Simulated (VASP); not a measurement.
# B16P16H (a cell with a defect) in VASP: further runs

The runs below take B16P16H (a cell with a defect) through single point, with LDA.

Program: VASP 6.6.1. These are calculated values, not measurements. Logs are shortened: lines on timing, memory, paths and dates and some standing lists are left out, and cuts for length are marked.

## Step 1: The cell of the first run

The cell holds a defect, 33 atoms: a = 7.878 Å, b = 7.878 Å, c = 7.878 Å, α = 109.47°, β = 109.47°, γ = 109.47°.

## Step 2: Single point, LDA

File INCAR:

```
SYSTEM = B16P16H
ALGO     = Normal         ! electronic algorithm
EDIFF    = 1E-6           ! SCF threshold, eV
ENCUT    = 420            ! plane-wave cutoff, eV
GGA      = CA             ! functional
GGA_COMPAT= .FALSE.      
ISIF     = 2              ! what is computed and relaxed
ISMEAR   = -1             ! smearing method
LASPH    = .TRUE.         ! aspherical terms in the spheres
LCHARG   = .FALSE.        ! write CHGCAR
LREAL    = Auto         
LWAVE    = .FALSE.        ! write WAVECAR
NBANDS   = 86             ! bands
NELECT   = 128.0        
NELM     = 120            ! most SCF steps
PREC     = Accurate       ! precision mode
SIGMA    = 0.01           ! smearing width, eV
```

File KPOINTS:

```
Automatic mesh
0
Gamma
  1 1 1
  0.25 0.25 0.25
```

File POSCAR:

```
B16P16H
1.0
   -4.5480984000      4.5480984000     -4.5480984000
    4.5480984000      4.5480984000      4.5480984000
    4.5480984000     -4.5480984000     -4.5480984000
B P H
16 16 1
Direct
    0.0083374100      0.0033932700      0.0051319900
    0.0077316700      0.2533233200      0.7552956100
    0.0031061700      0.4981328200      0.4956134200
    0.0066396200      0.7523271500      0.2554717300
    0.2580425900      0.0075880700      0.7559174500
    0.2580571900      0.2521984700      0.5053192700
    0.2580491900      0.4996612300      0.2591241000
    0.2580681600      0.7529385700      0.0394163800
    0.5095165500      0.0038009600      0.5070142900
    0.5077208200      0.2530695000      0.2548429100
    0.5083325700      0.5035993600      0.0055842500
    0.5129907600      0.7530647300      0.7502844300
    0.7584101600      0.0021906500      0.2544022800
    0.7566617300      0.2513118300      0.0024562600
    0.7576241100      0.5017710800      0.7539891900
    0.7594911400      0.7526997900      0.5037352100
    0.0065380500      0.0025012900      0.7546087500
    0.0090558000      0.2527127600      0.5048413000
    0.0052724700      0.5000057600      0.2488804300
    0.0030136700      0.7524228400      0.0056701300
    0.2580528200      0.0026129700      0.5031389100
    0.2580421900      0.2509745900      0.2563254500
    0.2580228900      0.4959489900      0.0118468900
    0.2580347900      0.7525793900      0.7160586800
    0.5130380400      0.0074590100      0.2608581100
    0.5095294000      0.2539655000      0.0061107300
    0.5070435700      0.5017542100      0.7538132900
    0.5109186400      0.7527881300      0.5015586600
    0.7580298800      0.0033715100      0.0045848700
    0.7580007500      0.2527881100      0.7550107300
    0.7579634800      0.5033717500      0.5045819400
    0.7581074600      0.7528286000      0.2549468500
    0.2606519500      0.6794484300     -0.1309568300
```

Potentials or basis: VASP PAW LDA potentials, release 64 (B, P, H).

Launch:

```console
> cat potpaw_LDA.64/B/POTCAR potpaw_LDA.64/P/POTCAR potpaw_LDA.64/H/POTCAR > POTCAR
> mpirun -np 1 vasp_std > vasp.out
```

OUTCAR:

```text
SYSTEM = B16P16H
   EDIFF = 1E-6
   ENCUT = 420
   GGA = CA
   ISIF = 2
   ISMEAR = -1
   LASPH = .TRUE.
   LREAL = Auto
   NELECT = 128.0
   NELM = 120
   PREC = Accurate

 ion  position               nearest neighbor table
   1  0.008  0.003  0.005-  20 1.96  22 1.97  17 1.97  29 1.97
   2  0.008  0.253  0.755-  30 1.97  23 1.97  17 1.97  18 1.97
   3  0.003  0.498  0.496-  24 1.93  19 1.95  31 1.97  18 1.97
   4  0.007  0.752  0.255-  32 1.96  20 1.96  19 1.97  21 1.97
   5  0.258  0.008  0.756-  24 1.93  26 1.96  17 1.96  21 1.98
   6  0.258  0.252  0.505-  22 1.96  21 1.96  27 1.96  18 1.96
   7  0.258  0.500  0.259-  23 1.94  22 1.95  19 1.97  28 1.97
   8  0.258  0.753  0.039-  33 1.28  25 1.94  20 1.94  23 1.96  24 2.55
   9  0.510  0.004  0.507-  30 1.96  25 1.96  28 1.97  21 1.97
  10  0.508  0.253  0.255-  25 1.97  22 1.97  26 1.97  31 1.97
  11  0.508  0.504  0.006-  32 1.97  23 1.97  26 1.97  27 1.98
  12  0.513  0.753  0.750-  24 1.93  28 1.95  29 1.97  27 1.97
  13  0.758  0.002  0.254-  25 1.96  32 1.97  29 1.97  18 1.97
  14  0.757  0.251  0.002-  19 1.95  30 1.96  29 1.96  26 1.96
  15  0.758  0.502  0.754-  20 1.96  30 1.97  31 1.97  27 1.97
  16  0.759  0.753  0.504-  28 1.95  32 1.96  31 1.96  17 1.96
  17  0.007  0.003  0.755-  16 1.96   5 1.96   1 1.97   2 1.97
  18  0.009  0.253  0.505-   6 1.96  13 1.97   3 1.97   2 1.97
  19  0.005  0.500  0.249-  14 1.95   3 1.95   7 1.97   4 1.97
  20  0.003  0.752  0.006-   8 1.94   4 1.96  15 1.96   1 1.96
  21  0.258  0.003  0.503-   6 1.96   9 1.97   4 1.97   5 1.98
  22  0.258  0.251  0.256-   7 1.95   6 1.96  10 1.97   1 1.97
  23  0.258  0.496  0.012-   7 1.94   8 1.96   2 1.97  11 1.97
  24  0.258  0.753  0.716-  33 1.50   5 1.93   3 1.93  12 1.93   8 2.55
  25  0.513  0.007  0.261-   8 1.94   9 1.96  13 1.96  10 1.97
  26  0.510  0.254  0.006-  14 1.96   5 1.96  10 1.97  11 1.97
  27  0.507  0.502  0.754-   6 1.96  15 1.97  12 1.97  11 1.98
  28  0.511  0.753  0.502-  16 1.95  12 1.95   7 1.97   9 1.97
  29  0.758  0.003  0.005-  14 1.96  12 1.97  13 1.97   1 1.97
  30  0.758  0.253  0.755-  14 1.96   9 1.96  15 1.97   2 1.97
  31  0.758  0.503  0.505-  16 1.96   3 1.97  15 1.97  10 1.97
  32  0.758  0.753  0.255-  16 1.96   4 1.96  13 1.97  11 1.97
  33  0.261  0.679  0.869-   8 1.28  24 1.50

  LATTYP: Found a body centered cubic cell.
 ALAT       =     9.0961968000

  Lattice vectors:

 A1 = (  -4.5480984000,   4.5480984000,  -4.5480984000)
 A2 = (   4.5480984000,   4.5480984000,   4.5480984000)
 A3 = (   4.5480984000,  -4.5480984000,  -4.5480984000)

Analysis of symmetry for initial positions (statically):
=====================================================================
 Subroutine PRICEL returns:
 Original cell was already a primitive cell.

 Routine SETGRP: Setting up the symmetry group for a
 body centered cubic supercell.

 Subroutine GETGRP returns: Found  1 space group operations
 (whereof  1 operations were pure point group operations)
[... 166 lines left out ...]
   NUPDOWN=      -1.0000    fix difference up-down
   EMIN   =  10.00;   EMAX   =-10.00  energy-range for DOS
   EFERMI =   0.00;   METHOD = LEGACY
   ISMEAR =    -1;   SIGMA  =   0.01  broadening in eV -4-tet -1-fermi 0-gaus
   EFERMI_NEDOS =   21; number of points for ismear=-14 and -15
   IALGO  =     38    algorithm
   IMIX   =      4    mixing-type and parameters
     AMIX     =   0.40;   BMIX     =  1.00
     AMIX_MAG =   1.60;   BMIX_MAG =  1.00
  volume/ion in A,a.u.               =      11.40        76.95
  Fermi-wavevector in a.u.,A,eV,Ry     =   1.142777  2.159536 17.768395  1.305940
  Thomas-Fermi vector in A             =   2.279474
   LORBIT       =      0    0 simple, 1 ext, 2 COOP (PROOUT), +10 PAW based schemes
   GGA     = CA    functional components
   LHFCALC =     F    Hartree Fock is set to
   AEXX    =    0.0000 exact exchange contribution
   IVDW    =     0    specifies the selected vdW correction
   LEPSILON=     F    determine dielectric tensor
   LRPA    =     F    only Hartree local field effects (RPA)
 non-spin polarized calculation
  energy-cutoff  :      420.00
  volume of cell :      376.31
 maximum number of plane-waves:      7416
 NGX is ok and might be reduce to    54
   NGX = 27   NGY = 27   NGZ = 27

 number of electron     128.0000005 magnetization

 Free energy of the ion-electron system (eV)
  ---------------------------------------------------
  ext. energy  EPLUGINS =         0.00000000
  ---------------------------------------------------
  free energy    TOTEN  =      -237.33712763 eV

  energy without entropy =     -237.33712763  energy(sigma->0) =     -237.33712763

 E-fermi :   6.6184     XC(G=0): -11.0455

 val. band max:        6.3357569235   @ k =   0.2500   0.2500   0.2500
 cond. band min:       8.3901607863   @ k =   0.2500   0.2500   0.2500
 fundamental gap:      2.0544038628
 Fermi energy:         6.6183668565

 k-point     1 :       0.2500    0.2500    0.2500
  band No.  band energies     occupation
      1      -7.3323      2.00000
      2      -6.9326      2.00000
      3      -6.8244      2.00000
      4      -6.8169      2.00000
      5      -5.0055      2.00000
      6      -4.5640      2.00000
[... 68 lines left out ...]
     75       9.9560      0.00000
     76      10.0574      0.00000
 [bands above 76 left out]

------------------------ aborting loop because EDIFF is reached ----------------------------------------

  FORCE on cell =-STRESS in cart. coord.  units (eV):
  Direction    XX          YY          ZZ          XY          YZ          ZX
  --------------------------------------------------------------------------------------
  -------------------------------------------------------------------------------------
  Total      -19.9682083    -19.7224619    -19.7306445     -2.7503664      2.7489133     -2.7540218
  in kB      -85.0158952    -83.9696148    -84.0044525    -11.7098571     11.7036701    -11.7254199
  external PRESSURE =     -84.3299875 kB  Pullay stress =       0.0000000 kB

 VOLUME and BASIS-vectors are now :
 -----------------------------------------------------------------------------
  energy-cutoff  :      420.00
  volume of cell :      376.31
      direct lattice vectors                 reciprocal lattice vectors
    -4.548098400  4.548098400 -4.548098400     0.000000000  0.109936056 -0.109936056
     4.548098400  4.548098400  4.548098400     0.109936056  0.109936056  0.000000000
     4.548098400 -4.548098400 -4.548098400     0.109936056  0.000000000 -0.109936056

 POSITION                                       TOTAL-FORCE (eV/Angst)
 -----------------------------------------------------------------------------------
      0.00085      0.03001     -0.04583         0.002184     -0.001586     -0.000634
      4.55213     -2.24785     -2.31818         0.002020     -0.006154     -0.003133
      4.50553      0.02559     -0.00267         0.006633      0.025240     -0.009212
      4.55337      2.28994      2.22955        -0.000367      0.000578      0.004497
      2.29890     -2.22987     -4.57708        -0.035727      0.000233     -0.001034
      2.27160      0.02245     -2.32489        -0.004839      0.000336      0.001860
[... 25 lines left out ...]
      1.13551      5.71236     -1.18353         0.002901     -0.003823     -0.010050
      5.85722      0.32318     -2.04777        -0.075506     -0.044040     -0.047348
 -----------------------------------------------------------------------------------
    total drift:                               -0.000973     -0.003720      0.000992

  FREE ENERGIE OF THE ION-ELECTRON SYSTEM (eV)
  ---------------------------------------------------
  free  energy   TOTEN  =      -237.3371276293 eV

  energy  without entropy=     -237.3371276293  energy(sigma->0) =     -237.33712763
```

OSZICAR:

```text
N       E                     dE             d eps       ncg     rms          rms(c)
DAV:   1     0.316496995163E+03    0.31650E+03   -0.49983E+04   172   0.113E+03
DAV:   2    -0.216495210532E+03   -0.53299E+03   -0.49894E+03   210   0.207E+02
DAV:   3    -0.250270131752E+03   -0.33775E+02   -0.33253E+02   216   0.489E+01
DAV:   4    -0.250860877376E+03   -0.59075E+00   -0.58823E+00   208   0.740E+00
DAV:   5    -0.250876161763E+03   -0.15284E-01   -0.15279E-01   202   0.110E+00    0.297E+01
DAV:   6    -0.239412707564E+03    0.11463E+02   -0.22902E+01   200   0.113E+01    0.159E+01
DAV:   7    -0.237506037220E+03    0.19067E+01   -0.49935E+00   196   0.541E+00    0.448E+00
DAV:   8    -0.237337860422E+03    0.16818E+00   -0.41278E-01   208   0.183E+00    0.137E+00
DAV:   9    -0.237337781452E+03    0.78970E-04   -0.38355E-02   194   0.526E-01    0.293E-01
DAV:  10    -0.237337064071E+03    0.71738E-03   -0.41301E-03   200   0.176E-01    0.763E-02
DAV:  11    -0.237337116436E+03   -0.52365E-04   -0.15664E-04   216   0.378E-02    0.520E-02
DAV:  12    -0.237337126541E+03   -0.10104E-04   -0.13037E-05   208   0.116E-02    0.250E-02
DAV:  13    -0.237337127710E+03   -0.11689E-05   -0.46452E-06   184   0.570E-03    0.905E-03
DAV:  14    -0.237337127629E+03    0.80388E-07   -0.58681E-07   128   0.232E-03
   1 F= -.23733713E+03 E0= -.23733713E+03  d E =-.402701E-12
```

Wall time 48 s (1 thread of Intel Xeon Platinum 8375C at 2.90GHz (Ice Lake), shared host); peak memory 0.3 GiB.

What came out:

```
Free energy   : -237.3371 eV
Largest force : 0.104 eV/Å
```

Forces in eV/Å, atoms in the order of the input:
```
B    0.002 -0.002 -0.001
B    0.002 -0.006 -0.003
B    0.007  0.025 -0.009
B    0.000  0.001  0.004
B   -0.036  0.000 -0.001
B   -0.005  0.000  0.002
B   -0.006  0.008  0.008
B    0.088 -0.020 -0.019
B    0.000  0.004 -0.001
B    0.003  0.000 -0.001
B    0.003 -0.002 -0.005
B    0.007 -0.009  0.021
B    0.001 -0.002 -0.002
B    0.001  0.005 -0.003
B    0.004 -0.001 -0.001
B    0.004 -0.005  0.004
P    0.001  0.002  0.004
P   -0.007  0.003  0.000
P    0.001 -0.005 -0.002
P    0.001 -0.007 -0.028
P    0.007  0.001  0.003
P    0.008  0.002  0.003
P    0.014  0.009  0.012
P   -0.025  0.067  0.075
P    0.006 -0.024 -0.008
P    0.002  0.007  0.001
P   -0.011 -0.003  0.003
P    0.001 -0.002 -0.004
P    0.002  0.009  0.000
P    0.002 -0.006 -0.001
P   -0.003  0.000  0.006
P    0.003 -0.004 -0.010
H   -0.076 -0.044 -0.047
```

Levels at points of the mesh, in eV from the Fermi level:
| k point | band 61 | band 62 | band 63 | band 64 | band 65 | band 66 | band 67 | band 68 |
| --- | --- | --- | --- | --- | --- | --- | --- | --- |
| (0.25, 0.25, 0.25) | -0.35 | -0.31 | -0.30 | -0.28 | 1.77 | 2.94 | 3.11 | 3.15 |

Caveat: the k points lie up to 0.98 Å⁻¹ apart; the cell carries a net charge on a neutralising background, which shifts energy and pressure; the cell is charged against a uniform background, so pressure and absolute levels hang on convention.

[end of part 1 of 2]
